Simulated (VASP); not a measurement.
# TiTlPS5 (P-1) in VASP: single point with PBEsol

Aim: the single point of TiTlPS5 with PBEsol.

Program: VASP 6.6.1. These are calculated values, not measurements. Logs are shortened: lines on timing, memory, paths and dates and some standing lists are left out, and cuts for length are marked.

## 1. The cell of the first run

The typed cell holds 16 atoms: a = 6.192 Å, b = 6.999 Å, c = 8.960 Å, α = 106.24°, β = 97.63°, γ = 91.93°.

## 2. Single point, PBEsol

INCAR

```
ALGO = Normal
EDIFF = 1E-6
ENCUT = 520
GGA = PS
ISIF = 2
ISMEAR = -1
LASPH = T
LCHARG = F
LREAL = Auto
LWAVE = F
NBANDS = 74
NELM = 100
PREC = Accurate
SIGMA = 0.0766
```

KPOINTS

```
Automatic mesh
0
Gamma
  3 3 2
  0.5 0.5 0.5
```

POSCAR

```
TiTlPS5
1.0
    6.1921350000      0.0000000000      0.0000000000
   -0.2352470000      6.9955020000      0.0000000000
   -1.1896790000     -2.5473660000      8.5075840000
Tl Ti P S
2 2 2 10
Direct
    0.2745800000      0.3159400000      0.5471000000
    0.7254200000      0.6840600000      0.4529000000
    0.5022000000      0.2762000000      0.0009000000
    0.4978000000      0.7238000000      0.9991000000
    0.7230000000      0.1032000000      0.2715000000
    0.2770000000      0.8968000000      0.7285000000
    0.3971000000      0.0609000000      0.1752000000
    0.6029000000      0.9391000000      0.8248000000
    0.3330000000      0.5428000000      0.1337000000
    0.6670000000      0.4572000000      0.8663000000
    0.8451000000      0.3081000000      0.1759000000
    0.1549000000      0.6919000000      0.8241000000
    0.1579000000      0.1655000000      0.8291000000
    0.8421000000      0.8345000000      0.1709000000
    0.7732000000      0.1850000000      0.5029000000
    0.2268000000      0.8150000000      0.4971000000
```

Potentials or basis: VASP PAW PBE potentials, release 64 (Tl_d, Ti_sv, P, S).

On the command line:

```bash
> cat potpaw_PBE.64/Tl_d/POTCAR potpaw_PBE.64/Ti_sv/POTCAR potpaw_PBE.64/P/POTCAR potpaw_PBE.64/S/POTCAR > POTCAR
> mpirun -np 1 vasp_std > vasp.out
```

OUTCAR:

```text
EDIFF = 1E-6
   ENCUT = 520
   GGA = PS
   ISIF = 2
   ISMEAR = -1
   LASPH = T
   LREAL = Auto
   NELM = 100
   PREC = Accurate

 ion  position               nearest neighbor table
   1  0.275  0.316  0.547-  15 3.15  13 3.15  12 3.26  15 3.29  10 3.39  16 3.41   2 4.06
   2  0.725  0.684  0.453-  16 3.15  14 3.15  11 3.26  16 3.29   9 3.39  15 3.41   1 4.06
   3  0.502  0.276  0.001-  10 2.28   9 2.28  13 2.42  11 2.43   7 2.58   8 2.59
   4  0.498  0.724  0.999-   9 2.28  10 2.28  14 2.42  12 2.43   8 2.58   7 2.59
   5  0.723  0.103  0.272-  15 1.97  11 2.04  14 2.05   7 2.06
   6  0.277  0.897  0.728-  16 1.97  12 2.04  13 2.05   8 2.06
   7  0.397  0.061  0.175-   5 2.06   3 2.58   4 2.59
   8  0.603  0.939  0.825-   6 2.06   4 2.58   3 2.59
   9  0.333  0.543  0.134-   4 2.28   3 2.28   2 3.39
  10  0.667  0.457  0.866-   3 2.28   4 2.28   1 3.39
  11  0.845  0.308  0.176-   5 2.04   3 2.43   2 3.26
  12  0.155  0.692  0.824-   6 2.04   4 2.43   1 3.26
  13  0.158  0.166  0.829-   6 2.05   3 2.42   1 3.15
  14  0.842  0.834  0.171-   5 2.05   4 2.42   2 3.15
  15  0.773  0.185  0.503-   5 1.97   1 3.15   1 3.29   2 3.41
  16  0.227  0.815  0.497-   6 1.97   2 3.15   2 3.29   1 3.41

  LATTYP: Found a triclinic cell.
 ALAT       =     9.7054270126
 B/A-ratio  =     0.7211899440
 C/A-ratio  =     0.6380074768
 COS(alpha) =     0.0336093245
 COS(beta)  =     0.1468174453
 COS(gamma) =     0.4629898104

  Lattice vectors:

 A1 = (  -1.4249260000,   4.4481360000,   8.5075840000)
 A2 = (  -0.2352470000,   6.9955020000,   0.0000000000)
 A3 = (  -6.1921350000,   0.0000000000,   0.0000000000)

Analysis of symmetry for initial positions (statically):
=====================================================================
 Subroutine PRICEL returns:
 Original cell was already a primitive cell.

 Routine SETGRP: Setting up the symmetry group for a
 triclinic supercell.

 Subroutine GETGRP returns: Found  2 space group operations
 (whereof  2 operations were pure point group operations)
 out of a pool of  2 trial point group operations.

The static configuration has the point symmetry S_2 .

Analysis of symmetry for dynamics (positions and initial velocities):
=====================================================================
 Subroutine PRICEL returns:
 Original cell was already a primitive cell.

 Routine SETGRP: Setting up the symmetry group for a
 triclinic supercell.

 Subroutine GETGRP returns: Found  2 space group operations
 (whereof  2 operations were pure point group operations)
 out of a pool of  2 trial point group operations.

The dynamic configuration has the point symmetry S_2 .

 Subroutine INISYM returns: Found  2 space group operations
 (whereof  2 operations are pure point group operations),
 and found     1 'primitive' translations

----------------------------------------------------------------------------------------

                                     Primitive cell

  volume of cell :     368.5238

  direct lattice vectors                    reciprocal lattice vectors
     6.192135000  0.000000000  0.000000000     0.161495187  0.005430812  0.024209188
    -0.235247000  6.995502000  0.000000000     0.000000000  0.142948998  0.042802212
    -1.189679000 -2.547366000  8.507584000     0.000000000  0.000000000  0.117542184

  length of vectors
     6.192135000  6.999456363  8.960100177     0.163389944  0.149219454  0.117542184

  position of ions in fractional coordinates (direct lattice)
     0.274580000  0.315940000  0.547100000
     0.725420000  0.684060000  0.452900000
     0.502200000  0.276200000  0.000900000
     0.497800000  0.723800000  0.999100000
     0.723000000  0.103200000  0.271500000
     0.277000000  0.896800000  0.728500000
[... 8 lines left out ...]
     0.773200000  0.185000000  0.502900000
     0.226800000  0.815000000  0.497100000

  ion indices of the primitive-cell ions
   primitive index   ion index
                 1           1
                 2           2
                 3           3
                 4           4
                 5           5
                 6           6
[... 8 lines left out ...]
                15          15
                16          16

----------------------------------------------------------------------------------------

 KPOINTS: Automatic mesh

Automatic generation of k-mesh.
 Grid dimensions read from file:
 generate k-points for:    3    3    2

 Generating k-lattice:

  Cartesian coordinates                     Fractional coordinates (reciprocal lattice)
     0.053831729  0.001810271  0.008069729     0.333333333  0.000000000  0.000000000
     0.000000000  0.047649666  0.014267404     0.000000000  0.333333333  0.000000000
     0.000000000  0.000000000  0.058771092     0.000000000  0.000000000  0.500000000

  Length of vectors
     0.054463315  0.049739818  0.058771092

  Shift w.r.t. Gamma in fractional coordinates (k-lattice)
     0.500000000  0.500000000  0.500000000

 Subroutine IBZKPT returns following result:
 ===========================================

 Found      9 irreducible k-points:

 Following reciprocal coordinates:
            Coordinates               Weight
  0.166667  0.166667  0.250000      2.000000
  0.500000  0.166667  0.250000      2.000000
 -0.166667  0.166667  0.250000      2.000000
  0.166667  0.500000  0.250000      2.000000
  0.500000  0.500000  0.250000      2.000000
 -0.166667  0.500000  0.250000      2.000000
  0.166667 -0.166667  0.250000      2.000000
  0.500000 -0.166667  0.250000      2.000000
 -0.166667 -0.166667  0.250000      2.000000
   k-points           NKPTS =      9   k-points in BZ     NKDIM =      9   number of bands    NBANDS=     74
   number of dos      NEDOS =    301   number of ions     NIONS =     16
   total plane-waves  NPLWV = 181440
   dimension x,y,z NGX =    48 NGY =   54 NGZ =   70
   dimension x,y,z NGXF=    96 NGYF=  108 NGZF=  140
   ions per type =               2   2   2  10
   NGX,Y,Z   is equivalent  to a cutoff of  12.89, 12.83, 12.99 a.u.
   NGXF,Y,Z  is equivalent  to a cutoff of  25.77, 25.65, 25.98 a.u.
 SYSTEM =  unknown system
   PREC   = accura    normal or accurate (medium, high low for compatibility)
   ISTART =      0    job   : 0-new  1-cont  2-samecut
   ICHARG =      2    charge: 1-file 2-atom 10-const
   ISPIN  =      1    spin polarized calculation?
   LNONCOLLINEAR =      F non collinear calculations
   LSORBIT =      F    spin-orbit coupling
   LASPH  =      T    aspherical Exc in radial PAW
   ENCUT  =  520.0 eV  38.22 Ry    6.18 a.u.  11.51 13.01 16.66*2*pi/ulx,y,z
   NELM   =    100;   NELMIN=  2; NELMDL= -5     # of ELM steps
   EDIFF  = 0.1E-05   stopping-criterion for ELM
   LREAL  =      T    real-space projection
   EDIFFG = 0.1E-04   stopping-criterion for IOM
   NSW    =      0    number of steps for IOM
   IBRION =     -1    ionic relax: 0-MD 1-quasi-New 2-CG
   NFREE  =      0    steps in history (QN), initial steepest desc. (CG)
   ISIF   =      2    stress and relaxation
   ISYM   =      2    0-nonsym 1-usesym 2-fastsym
   POTIM  = 0.5000    time-step for ionic-motion
   TEBEG  =    0.0;   TEEND  =   0.0 temperature during run
   PSTRESS=    0.0 pullay stress
   NELECT =     120.0000    total number of electrons
   NUPDOWN=      -1.0000    fix difference up-down
   EMIN   =  10.00;   EMAX   =-10.00  energy-range for DOS
   EFERMI =   0.00;   METHOD = LEGACY
   ISMEAR =    -1;   SIGMA  =   0.08  broadening in eV -4-tet -1-fermi 0-gaus
   EFERMI_NEDOS =   21; number of points for ismear=-14 and -15
   IALGO  =     38    algorithm
   IMIX   =      4    mixing-type and parameters
     AMIX     =   0.40;   BMIX     =  1.00
     AMIX_MAG =   1.60;   BMIX_MAG =  1.00
  volume/ion in A,a.u.               =      23.03       155.43
  Fermi-wavevector in a.u.,A,eV,Ry     =   1.126281  2.128362 17.259109  1.268509
  Thomas-Fermi vector in A             =   2.262962
   LORBIT       =      0    0 simple, 1 ext, 2 COOP (PROOUT), +10 PAW based schemes
   GGA     = PS    functional components
   LHFCALC =     F    Hartree Fock is set to
   AEXX    =    0.0000 exact exchange contribution
   IVDW    =     0    specifies the selected vdW correction
   LEPSILON=     F    determine dielectric tensor
   LRPA    =     F    only Hartree local field effects (RPA)
 non-spin polarized calculation
  energy-cutoff  :      520.00
  volume of cell :      368.52
 maximum number of plane-waves:      9944
 NGX is ok and might be reduce to    48
   NGX = 23   NGY = 27   NGZ = 33

 number of electron     119.9999997 magnetization

 Free energy of the ion-electron system (eV)
  ---------------------------------------------------
  ext. energy  EPLUGINS =         0.00000000
  ---------------------------------------------------
  free energy    TOTEN  =       -88.85137648 eV

  energy without entropy =      -88.85074025  energy(sigma->0) =      -88.85105837

 E-fermi :   3.9862     XC(G=0):  -9.3944

 val. band max:        3.4215453092   @ k =   0.5000  -0.1667   0.2500
 cond. band min:       4.5797642859   @ k =  -0.1667   0.1667   0.2500
 fundamental gap:      1.1582189767
 Fermi energy:         3.9861842325

 k-point     1 :       0.1667    0.1667    0.2500
  band No.  band energies     occupation
      1     -53.2483      2.00000
      2     -53.2386      2.00000
      3     -29.6744      2.00000
      4     -29.6396      2.00000
      5     -29.6220      2.00000
      6     -29.5665      2.00000
[... 64 lines left out ...]
     71       7.1203      0.00000
     72       7.3647      0.00000

 k-point     2 :       0.5000    0.1667    0.2500
  band No.  band energies     occupation
      1     -53.2483      2.00000
      2     -53.2386      2.00000
      3     -29.6744      2.00000
      4     -29.6396      2.00000
      5     -29.6220      2.00000
      6     -29.5665      2.00000
[... 517 lines left out ...]
 k-point     9 :      -0.1667   -0.1667    0.2500
  band No.  band energies     occupation
      1     -53.2483      2.00000
      2     -53.2386      2.00000
      3     -29.6744      2.00000
      4     -29.6396      2.00000
      5     -29.6220      2.00000
      6     -29.5665      2.00000
[... 64 lines left out ...]
     71       7.1831      0.00000
     72       7.2302      0.00000
 [bands above 72 left out]

------------------------ aborting loop because EDIFF is reached ----------------------------------------

  FORCE on cell =-STRESS in cart. coord.  units (eV):
  Direction    XX          YY          ZZ          XY          YZ          ZX
  --------------------------------------------------------------------------------------
  -------------------------------------------------------------------------------------
  Total        2.6320329      0.6788194      1.9836673      0.6702789     -0.3962113     -0.1922488
  in kB       11.4429066      2.9512042      8.6241017      2.9140741     -1.7225502     -0.8358120
  external PRESSURE =       7.6727375 kB  Pullay stress =       0.0000000 kB

 VOLUME and BASIS-vectors are now :
 -----------------------------------------------------------------------------
  energy-cutoff  :      520.00
  volume of cell :      368.52
      direct lattice vectors                 reciprocal lattice vectors
     6.192135000  0.000000000  0.000000000     0.161495187  0.005430812  0.024209188
    -0.235247000  6.995502000  0.000000000     0.000000000  0.142948998  0.042802212
    -1.189679000 -2.547366000  8.507584000     0.000000000  0.000000000  0.117542184

 POSITION                                       TOTAL-FORCE (eV/Angst)
 -----------------------------------------------------------------------------------
      0.97504      0.81649      4.65450         0.005675     -0.029476      0.091598
      3.79217      3.63164      3.85308        -0.005675      0.029476     -0.091598
      3.04364      1.92987      0.00766        -0.010602     -0.036248     -0.005600
      1.72356      2.51827      8.49993         0.010602      0.036248      0.005600
      4.12964      0.03033      2.30981         0.044306     -0.116063     -0.092134
      0.63757      4.41781      6.19777        -0.044306      0.116063      0.092134
[... 8 lines left out ...]
      4.14595      0.01310      4.27846         0.010701     -0.017998      0.405609
      0.62126      4.43504      4.22912        -0.010701      0.017998     -0.405609
 -----------------------------------------------------------------------------------
    total drift:                               -0.000000      0.000000      0.000000

  FREE ENERGIE OF THE ION-ELECTRON SYSTEM (eV)
  ---------------------------------------------------
  free  energy   TOTEN  =       -88.8513764830 eV

  energy  without entropy=      -88.8507402539  energy(sigma->0) =      -88.85105837
```

Wall time 7.9 min (1 thread of Intel Xeon Platinum 8375C at 2.90GHz (Ice Lake), shared host); peak memory 0.51 GiB.

What came out:

```yaml
Free_energy: -88.8514 eV
Pressure: 0.8 GPa
Largest_force: 0.406 eV/Å
Band_gap_on_the_k_mesh: 1.16 eV (least direct gap 1.23 eV)
```

Forces in eV/Å, atoms in the order of the input:
```
Tl   0.006 -0.029  0.092
Tl  -0.006  0.029 -0.092
Ti  -0.011 -0.036 -0.006
Ti   0.011  0.036  0.006
P    0.044 -0.116 -0.092
P   -0.044  0.116  0.092
S   -0.332 -0.064 -0.117
S    0.332  0.064  0.117
S   -0.102 -0.024  0.050
S    0.102  0.024 -0.050
S    0.182  0.267 -0.139
S   -0.182 -0.267  0.139
S   -0.072  0.078  0.065
S    0.072 -0.078 -0.065
S    0.011 -0.018  0.406
S   -0.011  0.018 -0.406
```

Levels at points of the mesh, in eV from the valence-band top:
| k point | band 56 | band 57 | band 58 | band 59 | band 60 | band 61 | band 62 | band 63 | band 64 | band 65 |
| --- | --- | --- | --- | --- | --- | --- | --- | --- | --- | --- |
| (0.17, 0.17, 0.25) | -0.86 | -0.61 | -0.53 | -0.38 | -0.20 | 1.17 | 1.68 | 1.76 | 2.02 | 2.30 |

Caveat: the PAW data sets were made with another functional, which shifts forces and pressure a little; spin-orbit coupling is left out, which moves the levels of the heavy elements; a shifted mesh leaves out Γ, where band edges can lie. A k mesh can miss the band edges.
